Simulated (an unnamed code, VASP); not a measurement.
# Ti3Sb (Pm-3n) in two plane-wave programs, part 2 of 2

Aim: how closely do two programs agree when they are given the same cell, functional and k mesh? The cell is taken from a series of runs on this material, whose earlier steps may have relaxed, scaled, displaced or heated it; both programs get it as it stands.

VASP 6.6.1 and the unnamed code.

So far: Set-up; the unnamed code: relaxation of cell and atoms, PBE.

**3. VASP: relaxation of cell and atoms, PBE**

Level of this step: PBE, zero-moment start; plane waves and PAW (Ti_sv, Sb) (VASP).

The same cell, functional, mesh and smearing now go to VASP, with its own data sets.

Lines of VASP's logs that name or quote its potential files are left out.

File INCAR:

```
SYSTEM = Ti3Sb
PREC = Accurate
ENCUT = 500
EDIFF = 1E-07
NELM = 200
ISMEAR = -1
SIGMA = 0.05
LREAL = .FALSE.
ALGO = Normal
GGA = PE
NBANDS = 54
ISPIN = 2
MAGMOM = 0 0 0 0 0 0 -0 -0
LASPH = .TRUE.
LMAXMIX = 4
LORBIT = 11
LWAVE = .FALSE.
LCHARG = .FALSE.
ISIF = 3
IBRION = 2
NSW = 80
EDIFFG = -0.005
GGA_COMPAT = .FALSE.
NELMIN = 4
KPAR = 2
```

File POSCAR:

```
Ti3Sb
1.0
    5.2309590000      0.0000000000      0.0000000000
    0.0000000000      5.2309590000      0.0000000000
    0.0000000000      0.0000000000      5.2309590000
Ti Sb
6 2
Direct
    0.4999999044      0.2500000478      0.0000000000
    0.4999999044      0.7499999522      0.0000000000
    0.2500000478      0.0000000000      0.4999999044
    0.7499999522      0.0000000000      0.4999999044
    0.0000000000      0.4999999044      0.2500000478
    0.0000000000      0.4999999044      0.7499999522
    0.4999999044      0.4999999044      0.4999999044
    0.0000000000      0.0000000000      0.0000000000
```

File KPOINTS:

```
Automatic mesh
0
Gamma
8 8 8
0 0 0
```

The projector-augmented-wave data sets are Ti_sv and Sb (PBE family, release 64).

Launch:

```console
$ mpirun -np 2 vasp_std
```

Numbers of over 12 decimals in the logs are rounded to 6 here.

The log of the run:

```text
[banner, memory and clock lines left out]
running    2 mpi-ranks, on    1 nodes
 distrk:  each k-point on    1 cores,    2 groups
 distr:  one band on    1 cores,    1 groups

 POSCAR found type information on POSCAR TiSb
 POSCAR found :  2 types and       8 ions
 LDA part: xc-table for (Slater+PW92), standard interpolation
 POSCAR, INCAR and KPOINTS ok, starting setup
 FFT: planning ... GRIDC
 FFT: planning ... GRID_SOFT
 FFT: planning ... GRID
 WAVECAR not read
 entering main loop
       N       E                     dE             d eps       ncg     rms          rms(c)
DAV:   2     0.852050975537E+02   -0.10148E+04   -0.98879E+03  7560   0.550E+02
DAV:   3    -0.437227335191E+02   -0.12893E+03   -0.12410E+03 11094   0.175E+02
DAV:   4    -0.627444877554E+02   -0.19022E+02   -0.18795E+02 11502   0.570E+01
DAV:   5    -0.642305759096E+02   -0.14861E+01   -0.14834E+01 11656   0.141E+01    0.217E+01
DAV:   6    -0.584107280650E+02    0.58198E+01   -0.30872E+01 10138   0.331E+01    0.571E+00
DAV:   7    -0.583773133763E+02    0.33415E-01   -0.20932E+00 11128   0.559E+00    0.371E+00
DAV:   8    -0.583553943479E+02    0.21919E-01   -0.38161E-01 10796   0.244E+00    0.771E-01
DAV:   9    -0.583559801785E+02   -0.58583E-03   -0.50093E-02 10224   0.109E+00    0.535E-01
DAV:  10    -0.583579099033E+02   -0.19297E-02   -0.13498E-02 10362   0.707E-01    0.102E-01
DAV:  11    -0.583580305394E+02   -0.12064E-03   -0.56763E-04 11312   0.142E-01    0.579E-02
DAV:  12    -0.583580035256E+02    0.27014E-04   -0.59911E-05 11168   0.361E-02    0.326E-02
DAV:  13    -0.583579944030E+02    0.91226E-05   -0.92919E-06  9400   0.199E-02    0.917E-03
DAV:  14    -0.583579930971E+02    0.13059E-05   -0.61940E-06 10038   0.116E-02    0.280E-03
DAV:  15    -0.583579934423E+02   -0.34521E-06   -0.21430E-07  7552   0.280E-03    0.194E-03
DAV:  16    -0.583579936547E+02   -0.21237E-06   -0.69101E-08  5450   0.183E-03    0.849E-04
DAV:  17    -0.583579938502E+02   -0.19548E-06   -0.76717E-08  5248   0.105E-03    0.966E-05
DAV:  18    -0.583579938632E+02   -0.13046E-07   -0.12139E-08  5162   0.637E-04
   1 F= -.58357994E+02 E0= -.58298557E+02  d E =-.583580E+02  mag=     0.0001
 curvature:   0.00 expect dE= 0.000E+00 dE for cont linesearch  0.000E+00
 trial: gam= 0.00000 g(F)=  0.720E-39 g(S)=  0.799E-02 ort = 0.000E+00 (trialstep = 0.100E+01)
 search vector abs. value=  0.799E-02
 bond charge predicted
       N       E                     dE             d eps       ncg     rms          rms(c)
DAV:   1    -0.584894633738E+02   -0.13147E+00   -0.34309E+00  9028   0.143E+01    0.293E+00
DAV:   3    -0.583556810660E+02    0.14320E-01   -0.61402E-02  9362   0.103E+00    0.348E-01
DAV:   4    -0.583561312814E+02   -0.45022E-03   -0.31554E-02 10528   0.512E-01    0.124E-01
DAV:   5    -0.583571933172E+02   -0.10620E-02   -0.44271E-03 10374   0.295E-01    0.139E-01
DAV:   6    -0.583575695080E+02   -0.37619E-03   -0.10451E-03 10680   0.127E-01    0.898E-02
DAV:   7    -0.583583907888E+02   -0.82128E-03   -0.15412E-03 11266   0.144E-01    0.556E-02
DAV:   8    -0.583583957745E+02   -0.49857E-05   -0.32723E-04 10860   0.623E-02    0.102E-02
DAV:   9    -0.583584011237E+02   -0.53492E-05   -0.23793E-05 10552   0.130E-02    0.594E-03
DAV:  10    -0.583584055249E+02   -0.44011E-05   -0.68969E-06 10136   0.877E-03    0.722E-03
DAV:  11    -0.583584055499E+02   -0.25002E-07   -0.62850E-07  8708   0.313E-03
   2 F= -.58358406E+02 E0= -.58299882E+02  d E =-.411687E-03  mag=     0.0000
 trial-energy change:   -0.000412  1 .order   -0.000292   -0.007994    0.007410
 step:   0.5306(harm=  0.5190)  dis= 0.00000  next Energy=   -58.360132 (dE=-0.214E-02)
 bond charge predicted
       N       E                     dE             d eps       ncg     rms          rms(c)
DAV:   1    -0.583889962169E+02   -0.30591E-01   -0.75911E-01  9068   0.680E+00    0.137E+00
DAV:   2    -0.583628270971E+02    0.26169E-01   -0.19683E-01  9528   0.275E+00    0.482E-01
DAV:   3    -0.583596272553E+02    0.31998E-02   -0.13008E-02 10492   0.473E-01    0.160E-01
DAV:   4    -0.583596604760E+02   -0.33221E-04   -0.66752E-03 10502   0.214E-01    0.622E-02
DAV:   5    -0.583598677762E+02   -0.20730E-03   -0.75805E-04 10162   0.118E-01    0.613E-02
DAV:   6    -0.583599606353E+02   -0.92859E-04   -0.18547E-04 11020   0.478E-02    0.422E-02
DAV:   7    -0.583601189644E+02   -0.15833E-03   -0.34185E-04 10770   0.673E-02    0.233E-02
DAV:   8    -0.583601206231E+02   -0.16587E-05   -0.70320E-05 10696   0.303E-02    0.410E-03
DAV:   9    -0.583601203901E+02    0.23299E-06   -0.58502E-06 10210   0.630E-03    0.228E-03
DAV:  10    -0.583601194886E+02    0.90153E-06   -0.18284E-06 10078   0.469E-03    0.296E-03
DAV:  11    -0.583601194545E+02    0.34055E-07   -0.14273E-07  5614   0.188E-03
   3 F= -.58360119E+02 E0= -.58301166E+02  d E =-.212559E-02  mag=     0.0000
 curvature:  -0.26 expect dE=-0.481E-09 dE for cont linesearch -0.481E-09
 trial: gam=-0.00048 g(F)=  0.201E-40 g(S)=  0.186E-08 ort = 0.385E-05 (trialstep = 0.906E+00)
 search vector abs. value=  0.100E-09
 reached required accuracy - stopping structural energy minimisation
```

From OUTCAR (step 3):

```text
ion  position               nearest neighbor table
   1  0.500  0.250  0.000-   2 2.62   2 2.62   7 2.92   8 2.92   7 2.92   8 2.92
   2  0.500  0.750  0.000-   1 2.62   1 2.62   7 2.92   8 2.92   8 2.92   7 2.92
   3  0.250  0.000  0.500-   4 2.62   4 2.62   7 2.92   8 2.92   7 2.92   8 2.92
   4  0.750  0.000  0.500-   3 2.62   3 2.62   7 2.92   8 2.92   8 2.92   7 2.92
   5  0.000  0.500  0.250-   6 2.62   6 2.62   7 2.92   8 2.92   7 2.92   8 2.92
   6  0.000  0.500  0.750-   5 2.62   5 2.62   7 2.92   8 2.92   8 2.92   7 2.92
   7  0.500  0.500  0.500-   1 2.92   3 2.92   5 2.92   4 2.92   2 2.92   6 2.92   5 2.92   3 2.92
                             1 2.92   4 2.92   6 2.92   2 2.92
   8  0.000  0.000  0.000-   1 2.92   2 2.92   3 2.92   4 2.92   5 2.92   6 2.92   3 2.92   4 2.92
                             5 2.92   6 2.92   1 2.92   2 2.92

  LATTYP: Found a simple cubic cell.
 ALAT       =     5.2309590000

 Subroutine GETGRP returns: Found 48 space group operations
 (whereof 24 operations were pure point group operations)

The static configuration has the point symmetry T_h .
 The point group associated with its full space group is O_h .

 Found     35 irreducible k-points:

   k-points           NKPTS =     35   k-points in BZ     NKDIM =     35   number of bands    NBANDS=     54

   dimension x,y,z NGX =    40 NGY =   40 NGZ =   40
   dimension x,y,z NGXF=    80 NGYF=   80 NGZF=   80

   ENCUT  =  500.0 eV  36.75 Ry    6.06 a.u.   9.54  9.54  9.54*2*pi/ulx,y,z

   NELECT =      82.0000    total number of electrons

 k-points in reciprocal lattice and weights: Automatic mesh
   0.00000000  0.00000000  0.00000000       0.002
   0.12500000  0.00000000  0.00000000       0.012
   0.25000000  0.00000000  0.00000000       0.012
   0.37500000  0.00000000  0.00000000       0.012
   0.50000000  0.00000000  0.00000000       0.006
   0.12500000  0.12500000  0.00000000       0.023
   0.25000000  0.12500000  0.00000000       0.047
   0.37500000  0.12500000  0.00000000       0.047
   0.50000000  0.12500000  0.00000000       0.023
[...]
0.50000000  0.50000000  0.37500000       0.012
   0.50000000  0.50000000  0.50000000       0.002

 average (electrostatic) potential at core
       1 -70.9523       2 -70.9523       3 -70.9523       4 -70.9523       5 -70.9523
       6 -70.9523       7 -83.0292       8 -83.0291

 E-fermi :   9.6389

 spin component 1
 k-point     1 :       0.0000    0.0000    0.0000
  band No.  band energies     occupation
    ...
     38       8.3573      1.00000
     39       9.1143      0.99997
     40       9.3977      0.99203
     41       9.3977      0.99203
     42       9.3977      0.99203
     43       9.9555      0.00178
     44       9.9555      0.00178
     45      10.9436      0.00000
     46      11.7154      0.00000
     47      11.7154      0.00000
    ...

 k-point     2 :       0.1250    0.0000    0.0000
  band No.  band energies     occupation
    ...
     38       8.5022      1.00000
     39       9.1332      0.99996
     40       9.3964      0.99224
     41       9.3964      0.99224
     42       9.3981      0.99196
     43       9.9469      0.00211
     44       9.9498      0.00199
     45      11.1459      0.00000
     46      11.5366      0.00000
     47      11.6779      0.00000
    ...

 k-point     3 :       0.2500    0.0000    0.0000
  band No.  band energies     occupation
    ...
     38       8.7237      1.00000
     39       9.1850      0.99989
     40       9.3706      0.99535
     41       9.3706      0.99535
     42       9.3938      0.99263
     43       9.8658      0.01057
     44       9.8849      0.00724
     45      11.0694      0.00000
     46      11.6009      0.00000
     47      11.6009      0.00000
    ...

 k-point     4 :       0.3750    0.0000    0.0000
  band No.  band energies     occupation
    ...
     39       9.2553      0.99953
     40       9.3053      0.99874
     41       9.3053      0.99874
     42       9.3718      0.99523
     43       9.5508      0.85346
     44       9.7046      0.21176
     45      10.8710      0.00000
     46      11.4816      0.00000
     47      11.5781      0.00000
     48      11.5781      0.00000
    ...

 k-point     5 :       0.5000    0.0000    0.0000
  band No.  band energies     occupation
    ...
     40       9.2644      0.99944
     41       9.3238      0.99817
     42       9.3238      0.99817
     43       9.4029      0.99117
     44       9.4029      0.99117
     45      11.0582      0.00000
     46      11.0582      0.00000
     47      11.6158      0.00000
     48      11.6158      0.00000
     49      11.8770      0.00000
    ...

 k-point     6 :       0.1250    0.1250    0.0000
  band No.  band energies     occupation
    ...
     38       8.5997      1.00000
     39       9.1415      0.99995
     40       9.3511      0.99684
     41       9.4118      0.98945
     42       9.4523      0.97662
     43       9.9278      0.00309
     44       9.9435      0.00226
     45      11.3238      0.00000
     46      11.4062      0.00000
     47      11.6249      0.00000
    ...

  Total       -0.0003203     -0.0003203     -0.0003203     -0.0000000      0.0000000      0.0000000
  in kB       -0.0036082     -0.0036082     -0.0036082     -0.0000000      0.0000000      0.0000000
  external PRESSURE =      -0.0036082 kB  Pullay stress =       0.0000000 kB

  energy-cutoff  :      500.00
  volume of cell :      142.22
      direct lattice vectors                 reciprocal lattice vectors
     5.219833541  0.000000000  0.000000000     0.191576990  0.000000000 -0.000000000
    -0.000000000  5.219833541  0.000000000    -0.000000000  0.191576990  0.000000000
     0.000000000  0.000000000  5.219833541    -0.000000000 -0.000000000  0.191576990

 POSITION                                       TOTAL-FORCE (eV/Angst)
 -----------------------------------------------------------------------------------
      2.60992      1.30496      0.00000        -0.000000     -0.000000      0.000000
      2.60992      3.91487      0.00000        -0.000000     -0.000000      0.000000
      1.30496      0.00000      2.60992         0.000000      0.000000      0.000000
      3.91487      0.00000      2.60992         0.000000      0.000000      0.000000
     -0.00000      2.60992      1.30496        -0.000000      0.000000     -0.000000
     -0.00000      2.60992      3.91487        -0.000000      0.000000     -0.000000
      2.60992      2.60992      2.60992        -0.000000      0.000000      0.000000
      0.00000      0.00000      0.00000        -0.000000      0.000000      0.000000
 -----------------------------------------------------------------------------------
    total drift:                                0.001943      0.001943      0.001943

  FREE ENERGIE OF THE ION-ELECTRON SYSTEM (eV)
  ---------------------------------------------------
  free  energy   TOTEN  =       -58.3601194545 eV

  energy  without entropy=      -58.2422125958  energy(sigma->0) =      -58.30116603

 reached required accuracy - stopping structural energy minimisation

 total charge
# of ion       s       p       d       tot
------------------------------------------
    1        2.196   6.110   1.981  10.288
    2        2.196   6.110   1.981  10.288
    3        2.196   6.110   1.981  10.288
    4        2.196   6.110   1.981  10.288
    5        2.196   6.110   1.981  10.288
    6        2.196   6.110   1.981  10.288
    7        1.066   1.403   0.079   2.547
    8        1.066   1.403   0.079   2.547
--------------------------------------------------
tot         15.310  39.468  12.047  66.824

 magnetization (x)
# of ion       s       p       d       tot
------------------------------------------
    1       -0.000   0.000   0.000   0.000
    2       -0.000   0.000   0.000   0.000
    3       -0.000   0.000   0.000   0.000
    4       -0.000   0.000   0.000   0.000
    5       -0.000   0.000   0.000   0.000
    6       -0.000   0.000   0.000   0.000
    7       -0.000  -0.000   0.000  -0.000
    8       -0.000  -0.000   0.000  -0.000
--------------------------------------------------
tot         -0.000   0.000   0.000   0.000

[... 1 further part left out ...]
```

CONTCAR:

```
Ti3Sb
   1.00000000000000
     5.2198335414367580    0.0000000000000000    0.0000000000000000
    -0.0000000000000000    5.2198335414367580    0.0000000000000000
     0.0000000000000000    0.0000000000000000    5.2198335414367580
  Ti              Sb
     6     2
Direct
     0.4999999043999992    0.2500000478000004    0.0000000000000000
     0.4999999043999992    0.7499999521999996    0.0000000000000000
     0.2500000478000004    0.0000000000000000    0.4999999043999992
     0.7499999521999996    0.0000000000000000    0.4999999043999992
     0.0000000000000000    0.4999999043999992    0.2500000478000004
     0.0000000000000000    0.4999999043999992    0.7499999521999996
     0.4999999043999992    0.4999999043999992    0.4999999043999992
     0.0000000000000000    0.0000000000000000    0.0000000000000000
```

**4. Comparison**

Known differences besides the potentials themselves: the data sets hold 102 valence electrons in the unnamed code (on its default PAW (the set named soft_2) files) and 82 in VASP; the cutoff is 420 eV in the unnamed code and 500 eV in VASP; the unnamed code adds a Pulay correction to the stress that steers its cell, VASP none. Total energies have different zeros and are not compared.

Compared:

```
                                         quantity  unnamed   VASP  difference
                                      volume (Å³)  142.22  142.22     +0.00 %
edge a after relaxation, in the typed setting (Å)   5.220   5.220     +0.00 %
```

**5. Summary of results**

* difference in volume (relaxation of cell and atoms, PBE): -8.4e-4 %

What this shows: The difference in volume is -8.4e-4 % (relaxation of cell and atoms, PBE), within the 1.2 % picked in this series as the mark of a large difference, as far as the stopping tolerances let one tell. The data sets hold unlike numbers of valence electrons (102 in the unnamed code and 82 in VASP), so part of the differences may come from the potentials. How closely two codes agree says nothing of how well the functional describes the real material.

[Lines on the potential files, build, host, timing and source positions are cut from VASP's logs without a mark.]

[Logs are printed without paths, hosts, clocks, repeated set-up lines and the standing remarks that a program may print on its own settings, such as how far it seeks lower states.]

[Hosts, paths, dates, database ids (printed as entryN), source tags and the programs' standing remarks are cut or masked in the printed files.]

[VASP runs that did not converge can be left out without a line of their own.]
